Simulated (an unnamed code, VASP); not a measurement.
# HgBr (Kuzminite): VASP beside the unnamed code, part 2 of 2

One calculation is typed for both programs; each brings its own data sets. How far apart do they land? The cell is taken from a series of runs on this material, whose earlier steps may have relaxed, scaled, displaced or heated it; both programs get it as it stands.

VASP 6.6.1 and the unnamed code.

So far: Set-up; VASP: relaxation of cell and atoms, PBEsol, spin-orbit coupling.

## Step 3: unnamed code: relaxation of cell and atoms, PBEsol, spin-orbit coupling

Level of this step: the unnamed code beside VASP: Kohn-Sham DFT, plane waves, PBEsol, spin-orbit coupling (unnamed code).

The unnamed code runs on its fully relativistic PAW (standard-fr) files.

The same cell, functional and mesh now go to the unnamed code, which takes its cutoff from its data sets.

File input.yaml:

```yaml
crystal:
  lattice:
    - [-2.3062798353, 2.3062798353, 5.5862051301]
    - [2.3062798353, -2.3062798353, 5.5862051301]
    - [2.3062798353, 2.3062798353, -5.5862051301]
  atoms:
    - { symbol: Hg, position: [0.1154547917, 0.1154547917, 0.0] }
    - { symbol: Hg, position: [0.8845452083, 0.8845452083, 0.0] }
    - { symbol: Br, position: [0.3449585343, 0.3449585343, 0.0] }
    - { symbol: Br, position: [0.6550414657, 0.6550414657, 0.0] }
kpoints:
  mp_grid: { grid: [8, 8, 8] }
hamiltonian:
  xc: pbesol
  pseudopotentials: { kind: paw_fr }
scf:
  occupations: { method: fixed }
output:
  forces: true
  stress: true
  eigenvalues: true
  write_density: true
  write_potential: true
  elf: true
  volumetric_format: npy
magnetization:
  noncollinear: true
  spin_orbit: true
relax:
  adjacent_minimum: "off"
  f_tol: 0.001
  max_steps: 60
  cell: { stress_tol: 0.01 }
```

Run with:

```bash
$ dft run input.yaml --threads 4 --pin off --max-ram 14336MiB --backend cpu --events-out ev --progress --plain --runs-dir out
```

Numbers of over 12 decimals in the logs are rounded to 6 here.

Output:

```text
Engine: dft, aarch64-unknown-linux-gnu
Pseudopotentials: kind: paw_fr
Pseudopotential: Hg, paw_fr, valence charge 20, recommended cutoff 420 eV (normal), Hg.paw#standard-fr
Pseudopotential: Br, paw_fr, valence charge 7, recommended cutoff 420 eV (normal), Br.paw#standard-fr
Functional definition: PBEsol
  exchange = pbesol_x
  correlation = pbesol_c
non-collinear run that drives no moment, with spin-orbit: no starting moment large enough to seed its density (crystal.atoms[].spin), no starting occupations that ask for one, no magnetisation constraint and no magnetic field, so the semilocal B_xc is pinned to zero
Crystal: 4 atoms, lattice volume = 118.850 Å³
Basis set: ecut = 420 eV, 2347 PW (Γ), exchange–correlation on 90×90×90 points (8 copies of the dense FFT grid, shifted against one another)
Bands: 66, of which v1, the nominal top of the filled ones, is band 54 counted from 1 (53 counted from 0)
Symmetry: 16 space group operations + 16 with time reversal
Magnetic group: BNS 139.532 (UNI 1192), of the structure as read, at distance tolerance 4.9e-5 Å
k-points: 59 of 512
Projection manifold: j_resolved (fully-relativistic pseudo-atomic orbitals)
Non-local potential: Hg, projectors of the file, l = 0: 3, l = 1: 4, l = 2: 4, l = 3: 2
Non-local potential: Br, projectors of the file, l = 0: 2, l = 1: 4, l = 2: 4
PAW form: soft (Blöchl's): semilocal exchange-correlation on the pseudo side does not see the compensation charge
PAW frozen core: Hg, regenerated for the run's functional, and the local potential with it (the file was generated under x = pbe(κ = 0.804, μ = 0.219515), c = pbe(β = 0.066725))
PAW frozen core: Br, regenerated for the run's functional, and the local potential with it (the file was generated under x = pbe(κ = 0.804, μ = 0.219515), c = pbe(β = 0.066725))
PAW one-centre angular grid: Hg, 590 points (default); XC on 64 Gauss nodes
PAW one-centre angular grid: Br, 110 points (default); XC on 64 Gauss nodes
Initial density: superposition of atomic densities (chi_scale 0.1, normalization cell, long waves kept (reshape's long-wave potential 0.03 eV rms))
Initial wavefunctions: pseudopotential atomic-orbital guess
Functional: x = pbesol(κ = 0.804, μ = 0.123457), c = pbesol(β = 0.046)
SCF iter   1: F=—  HF=-32891.613597 eV  |F-HF|=—  |Δ(HF+E_count)|=         —  Δρ=3.19e-2  dr2=2.25e0  dr2_m=0.00e0 (ungated)  ethr=3.10e-3  |M|=0.00e0 ∫|m|=0.00e0 μB  |m|>n=0.0e0 m-floor=0.0e0 τ_xc=0.0e0  β_m=0.30  ⟨swp⟩=5.8  Hψ=7977  notcnv=0  defer=464
preconditioner: auto → Resta (q_TF=auto, 2.392 Å⁻¹)  ε∞=4.6  [insulator: Δε(μ)=1.774 eV  Ē_g=11.005 eV  n_scr=32 (ndim 8)  ℏωp=21.0 eV  f_vac=0.064  ε∞_Penn≈4.6]
spin=Noncollinear: Resta preconditioning applied to the charge; magnetization (m_x, m_y, m_z) channels mix plain (no charge-response kernel on spin).
SCF iter   2: F=—  HF=-32891.157510 eV  |F-HF|=—  |Δ(HF+E_count)|=   4.56e-1  Δρ=2.02e-2  dr2=9.09e-1  dr2_m=0.00e0 (ungated)  ethr=3.10e-3  |M|=0.00e0 ∫|m|=0.00e0 μB  |m|>n=0.0e0 m-floor=0.0e0 τ_xc=0.0e0  β_m=0.55  ⟨swp⟩=2.6  Hψ=2396  notcnv=0  defer=472
SCF iter   3: F=—  HF=-32890.939773 eV  |F-HF|=—  |Δ(HF+E_count)|=   2.18e-1  Δρ=6.56e-3  dr2=3.67e-2  dr2_m=0.00e0 (ungated)  ethr=1.68e-3  |M|=0.00e0 ∫|m|=0.00e0 μB  |m|>n=0.0e0 m-floor=0.0e0 τ_xc=0.0e0  β_m=0.77  ⟨swp⟩=3.0  Hψ=3010  notcnv=0  defer=472
SCF iter   4: F=—  HF=-32890.936551 eV  |F-HF|=—  |Δ(HF+E_count)|=   3.22e-3  Δρ=2.90e-3  dr2=1.71e-2  dr2_m=0.00e0 (ungated)  ethr=6.80e-5  |M|=0.00e0 ∫|m|=0.00e0 μB  |m|>n=0.0e0 m-floor=0.0e0 τ_xc=0.0e0  β_m=0.69  ⟨swp⟩=3.0  Hψ=4422  notcnv=0  defer=472
SCF iter   5: F=—  HF=-32890.932077 eV  |F-HF|=—  |Δ(HF+E_count)|=   4.47e-3  Δρ=1.02e-3  dr2=2.31e-3  dr2_m=0.00e0 (ungated)  ethr=3.16e-5  |M|=0.00e0 ∫|m|=0.00e0 μB  |m|>n=0.0e0 m-floor=0.0e0 τ_xc=0.0e0  β_m=0.85  ⟨swp⟩=3.0  Hψ=3005  notcnv=0  defer=472
SCF iter   6: F=—  HF=-32890.931485 eV  |F-HF|=—  |Δ(HF+E_count)|=   5.92e-4  Δρ=1.66e-4  dr2=3.93e-5  dr2_m=0.00e0 (ungated)  ethr=4.27e-6  |M|=0.00e0 ∫|m|=0.00e0 μB  |m|>n=0.0e0 m-floor=0.0e0 τ_xc=0.0e0  β_m=0.92  ⟨swp⟩=3.0  Hψ=2943  notcnv=0  defer=472
SCF iter   7: F=—  HF=-32890.931413 eV  |F-HF|=—  |Δ(HF+E_count)|=   7.26e-5  Δρ=8.65e-5  dr2=9.74e-6  dr2_m=0.00e0 (ungated)  ethr=7.28e-8  |M|=0.00e0 ∫|m|=0.00e0 μB  |m|>n=0.0e0 m-floor=0.0e0 τ_xc=0.0e0  β_m=0.95  ⟨swp⟩=2.6  Hψ=3384  notcnv=0  defer=460
SCF iter   8: F=—  HF=-32890.931411 eV  |F-HF|=—  |Δ(HF+E_count)|=   1.32e-6  Δρ=1.49e-5  dr2=3.70e-7  dr2_m=0.00e0 (ungated)  ethr=1.80e-8  |M|=0.00e0 ∫|m|=0.00e0 μB  |m|>n=0.0e0 m-floor=0.0e0 τ_xc=0.0e0  β_m=0.97  ⟨swp⟩=2.0  Hψ=2725  notcnv=0  defer=460
[...]
SCF 6 converged in 6 iterations: F = -32890.933264 eV  dr2 = 1.68e-10
relax step   6: F+E_penalty+E_count = -32890.93326370 eV  Δ(F+E_penalty+E_count) = +1.410e-6 eV  max|allowed force component| = 2.373e-4 eV/Å  Δτ_max = 0.0003 Å  P = +0.000 GPa  Ω = 118.434 Å³  energy of the carried Pulay correction = +7.061e-5 eV  (6 SCF iters, dr2 threshold 4.67e-10 eV, accepted)
Projection manifold: j_resolved (fully-relativistic pseudo-atomic orbitals)
Initial wavefunctions: pseudopotential atomic-orbital guess (no wavefunctions were taken with the density)
iter 1 solved again at ethr=4.25e-7 eV; its pass at ethr=3.10e-3 eV (dr2=2.30e-4 eV) is discarded
SCF iter   1: F=—  HF=-32890.933253 eV  |F-HF|=—  |Δ(HF+E_count)|=         —  Δρ=9.66e-6  dr2=1.80e-8  dr2_m=0.00e0 (ungated)  ethr=4.25e-7  |M|=0.00e0 ∫|m|=0.00e0 μB  |m|>n=0.0e0 m-floor=0.0e0 τ_xc=0.0e0  β_m=0.30  ⟨swp⟩=4.0  Hψ=13158  notcnv=0  defer=472
eigensolver tolerance schedule: the retry pair's looser diagonalisation over-reported the residual by 12760.94 of it (diagonalisation noise at an unbounded share of the residual, at the tolerance the schedule requests for it); recorded, not acted on — ethr = c·dr2/N_el stays at c = 1.0e-1
preconditioner: auto → Resta (q_TF=auto, 2.394 Å⁻¹)  ε∞=4.8  [insulator: Δε(μ)=2.031 eV  Ē_g=10.762 eV  n_scr=32 (ndim 8)  ℏωp=21.0 eV  f_vac=0.070  ε∞_Penn≈4.8]
spin=Noncollinear: Resta preconditioning applied to the charge; magnetization (m_x, m_y, m_z) channels mix plain (no charge-response kernel on spin).
SCF iter   2: F=—  HF=-32890.933167 eV  |F-HF|=—  |Δ(HF+E_count)|=   8.60e-5  Δρ=6.76e-6  dr2=8.28e-9  dr2_m=0.00e0 (ungated)  ethr=3.33e-11  |M|=0.00e0 ∫|m|=0.00e0 μB  |m|>n=0.0e0 m-floor=0.0e0 τ_xc=0.0e0  β_m=0.58  ⟨swp⟩=4.0  Hψ=5162  notcnv=0  defer=472
SCF iter   3: F=—  HF=-32890.933167 eV  |F-HF|=—  |Δ(HF+E_count)|=   7.69e-9  Δρ=1.36e-6  dr2=6.80e-10  dr2_m=0.00e0 (ungated)  ethr=1.53e-11  |M|=0.00e0 ∫|m|=0.00e0 μB  |m|>n=0.0e0 m-floor=0.0e0 τ_xc=0.0e0  β_m=0.56  ⟨swp⟩=2.3  Hψ=3351  notcnv=0  defer=472
SCF iter   4: F=—  HF=-32890.933167 eV  |F-HF|=—  |Δ(HF+E_count)|=  2.62e-10  Δρ=5.21e-7  dr2=1.73e-10  dr2_m=0.00e0 (ungated)  ethr=1.26e-12  |M|=0.00e0 ∫|m|=0.00e0 μB  |m|>n=0.0e0 m-floor=0.0e0 τ_xc=0.0e0  β_m=0.70  ⟨swp⟩=1.9  Hψ=2287  notcnv=0  defer=472
SCF iter   5: F=—  HF=-32890.933167 eV  |F-HF|=—  |Δ(HF+E_count)|=  3.64e-11  Δρ=1.80e-7  dr2=2.79e-11  dr2_m=0.00e0 (ungated)  ethr=1.00e-12  |M|=0.00e0 ∫|m|=0.00e0 μB  |m|>n=0.0e0 m-floor=0.0e0 τ_xc=0.0e0  β_m=0.78  ⟨swp⟩=1.0  Hψ=1753  notcnv=0  defer=472
SCF iter   6: F=—  HF=-32890.933167 eV  |F-HF|=—  |Δ(HF+E_count)|=  7.28e-12  Δρ=7.10e-8  dr2=5.25e-12  dr2_m=0.00e0 (ungated)  ethr=1.00e-12  |M|=0.00e0 ∫|m|=0.00e0 μB  |m|>n=0.0e0 m-floor=0.0e0 τ_xc=0.0e0  β_m=0.89  ⟨swp⟩=1.0  Hψ=1753  notcnv=0  defer=472
SCF iter   7: F=-32890.933167 eV  HF=-32890.933167 eV  |F-HF|=7.28e-12  |Δ(HF+E_count)|=  7.28e-12  Δρ=1.72e-8  dr2=3.63e-13  dr2_m=0.00e0 (ungated)  ethr=1.00e-12  |M|=0.00e0 ∫|m|=0.00e0 μB  |m|>n=0.0e0 m-floor=0.0e0 τ_xc=0.0e0  ⟨swp⟩=15.6  Hψ=11796  notcnv=0
SCF 7 converged in 7 iterations: F = -32890.933167 eV  dr2 = 3.63e-13
relax step   7: F+E_penalty+E_count = -32890.93316726 eV  Δ(F+E_penalty+E_count) = +9.644e-5 eV  max|allowed force component| = 2.646e-4 eV/Å  Δτ_max = 0.0000 Å  P = +0.001 GPa  Ω = 118.434 Å³  stress off target by 6.54e-3 GPa  SCF on the basis re-selected at this cell (its energy is not comparable with the rows above)  (7 SCF iters)
basis re-selected at this cell: Δ(F+E_penalty+E_count) = +9.644e-5 eV, ΔP = +0.001 GPa vs the last step (what re-selecting the basis moved, of the pressure what is left beyond the Pulay correction that the steps carried, after the strain that the cell walked since its last selection, with what the two solves' SCF thresholds leave and, on support functions, any second-order correction that the steps lacked; it is no m [...]
SCF converged after 7 iterations
Magnetization: |M| = 0.0000 μB,  M = (+0.0000, +0.0000, +0.0000) μB
Absolute magnetization: 0.0000 μB (∫|m|)
  site 0: m = (+0.0000, +0.0000, +0.0000) μB, |m| = 0.0000 μB  (R = 1.05 Å)
  site 1: m = (+0.0000, +0.0000, +0.0000) μB, |m| = 0.0000 μB  (R = 1.05 Å)
  site 2: m = (+0.0000, +0.0000, +0.0000) μB, |m| = 0.0000 μB  (R = 1.05 Å)
  site 3: m = (+0.0000, +0.0000, +0.0000) μB, |m| = 0.0000 μB  (R = 1.05 Å)
Free energy (F): -32890.933167 eV
Harris-Foulkes:  -32890.933167 eV  (|F-HF|=7.28e-12)
Internal energy: -32890.933167 eV  (E = F + TS)
E sigma→0 (E₀):  -32890.933167 eV
Fermi energy:    6.137394 eV
--- Per-component energies (eV) ---
  E_band       = -1074.060818
  E_kinetic    = 1474.101966
  E_local      = -7507.133130  (includes V_loc(G=0)·N_el)
  E_nonlocal   = 264.124724
  E_hartree    = 3161.089427
  E_xc         = -959.496792
  E_vxc        = -729.278553  (∫ρ·V_xc dr)
  E_paw        = -24066.881546  (= ΣΔE_a)
  E_vpaw       = -898.056404  (= ΣTr[D̂ρ^β])
  E_aug_tail   = 0.001715  (compensation charges beyond the density's cutoff)
  E_ewald      = -5257.593412
  E_core_change = 0.853881  (= ΣΔE_core)
  E_smearing   = -0.000000  (= −TS)
  E_closure    = 0.000000  (closes the sum)
  Σ components = -32890.933167   (vs F -32890.933167, Δ=0.00e0)
--- Forces (eV/Å), atoms counted from 1 ---
  atom   1  Hg     0.00000000     0.00000000    -0.00026455
  atom   2  Hg    -0.00000000    -0.00000000     0.00026455
  atom   3  Br     0.00000000    -0.00000000     0.00004792
  atom   4  Br     0.00000000     0.00000000    -0.00004792
  max |Σ_I F_I| component: 2.08e-17 eV/Å
--- Stress (GPa, compression-positive) ---
       -0.002042       0.000000       0.000000
        0.000000      -0.002042      -0.000000
        0.000000       0.000000       0.006543
  P = ⅓ Tr σ = 0.0008 GPa (0.008 kbar)
--- Band table (eV; the first three rows and the last of 59) ---
  k-point 0: bands = [... 50 lower, 4.6766, 4.6766, 5.0146, 5.0146, 9.2625, 9.2625, 11.3060, 11.3060, ... 8 higher]
  k-point 1: bands = [... 50 lower, 4.9728, 4.9728, 5.4638, 5.4638, 9.3554, 9.3554, 10.4889, 10.4889, ... 8 higher]
  k-point 2: bands = [... 50 lower, 5.4822, 5.4822, 5.5793, 5.5793, 9.5790, 9.5790, 10.2641, 10.2641, ... 8 higher]
  k-point 58: bands = [... 50 lower, 5.3021, 5.3021, 5.4487, 5.4487, 8.6396, 8.6396, 11.2575, 11.2575, ... 8 higher]
--- Relaxed structure (6 steps of the walk, 6 accepted, 1 SCFs on fresh bases) ---
  F+E_penalty+E_count = -32890.93316726 eV   max|allowed force component| = 2.646e-4 eV/Å   (the final SCF, on the basis selected at the relaxed cell)
  cell:  # Å, volume = 118.4336 Å³
    - [-2.307165, 2.307165, 5.562340]
    - [2.307165, -2.307165, 5.562340]
    - [2.307165, 2.307165, -5.562340]
  atoms:
    - { symbol: Hg, position: [0.115445, 0.115445, 0] }
    - { symbol: Hg, position: [0.884555, 0.884555, 0] }
    - { symbol: Br, position: [0.344636, 0.344636, 0] }
    - { symbol: Br, position: [0.655364, 0.655364, 0] }
```

Elapsed: 4.4 min, on 4 threads of Arm Neoverse N1, shared host; peak memory 1.2 GiB.

## Step 4: Differences

Known differences besides the potentials themselves: spin-orbit coupling enters by fully relativistic files in the unnamed code and inside the spheres in VASP; fixed occupations in the unnamed code, narrow Gaussian smearing in VASP; the data sets hold 54 valence electrons in the unnamed code (on its fully relativistic PAW (standard-fr) files) and 38 in VASP; the cutoff is 420 eV in the unnamed code and 500 eV in VASP; the unnamed code makes its cores anew for this functional, VASP keeps those of its PBE data sets; the unnamed code adds a Pulay correction to the stress that steers its cell, VASP none. Total energies have different zeros and are not compared.

Both answers:

```csv
quantity,unnamed code,VASP,difference
volume (Å³),118.43,118.62,-0.15 %
"edge a after relaxation, in the typed setting (Å)",6.449,6.470,-0.34 %
```

## Step 5: Outcome

* difference in edge a after relaxation, in the typed setting (relaxation of cell and atoms, PBEsol, spin-orbit coupling): -0.34 %

In words: The difference in edge a after relaxation, in the typed setting is -0.34 % (relaxation of cell and atoms, PBEsol, spin-orbit coupling), within the 1.2 % picked in this series as the mark of a large difference, as far as the stopping tolerances let one tell. The data sets hold unlike numbers of valence electrons (54 in the unnamed code and 38 in VASP), so part of the differences may come from the potentials. Such differences can come from data sets, numerical settings and the points named under the comparisons, not from the functional's error against experiment.

[Lines on the potential files, build, host, timing and source positions are cut from VASP's logs without a mark.]

[Logs are printed without paths, hosts, clocks, repeated set-up lines and the standing remarks that a program may print on its own settings, such as how far it seeks lower states.]

[Hosts, paths, dates, database ids (printed as entryN), source tags and the programs' standing remarks are cut or masked in the printed files.]

[VASP runs that did not converge can be left out without a line of their own.]
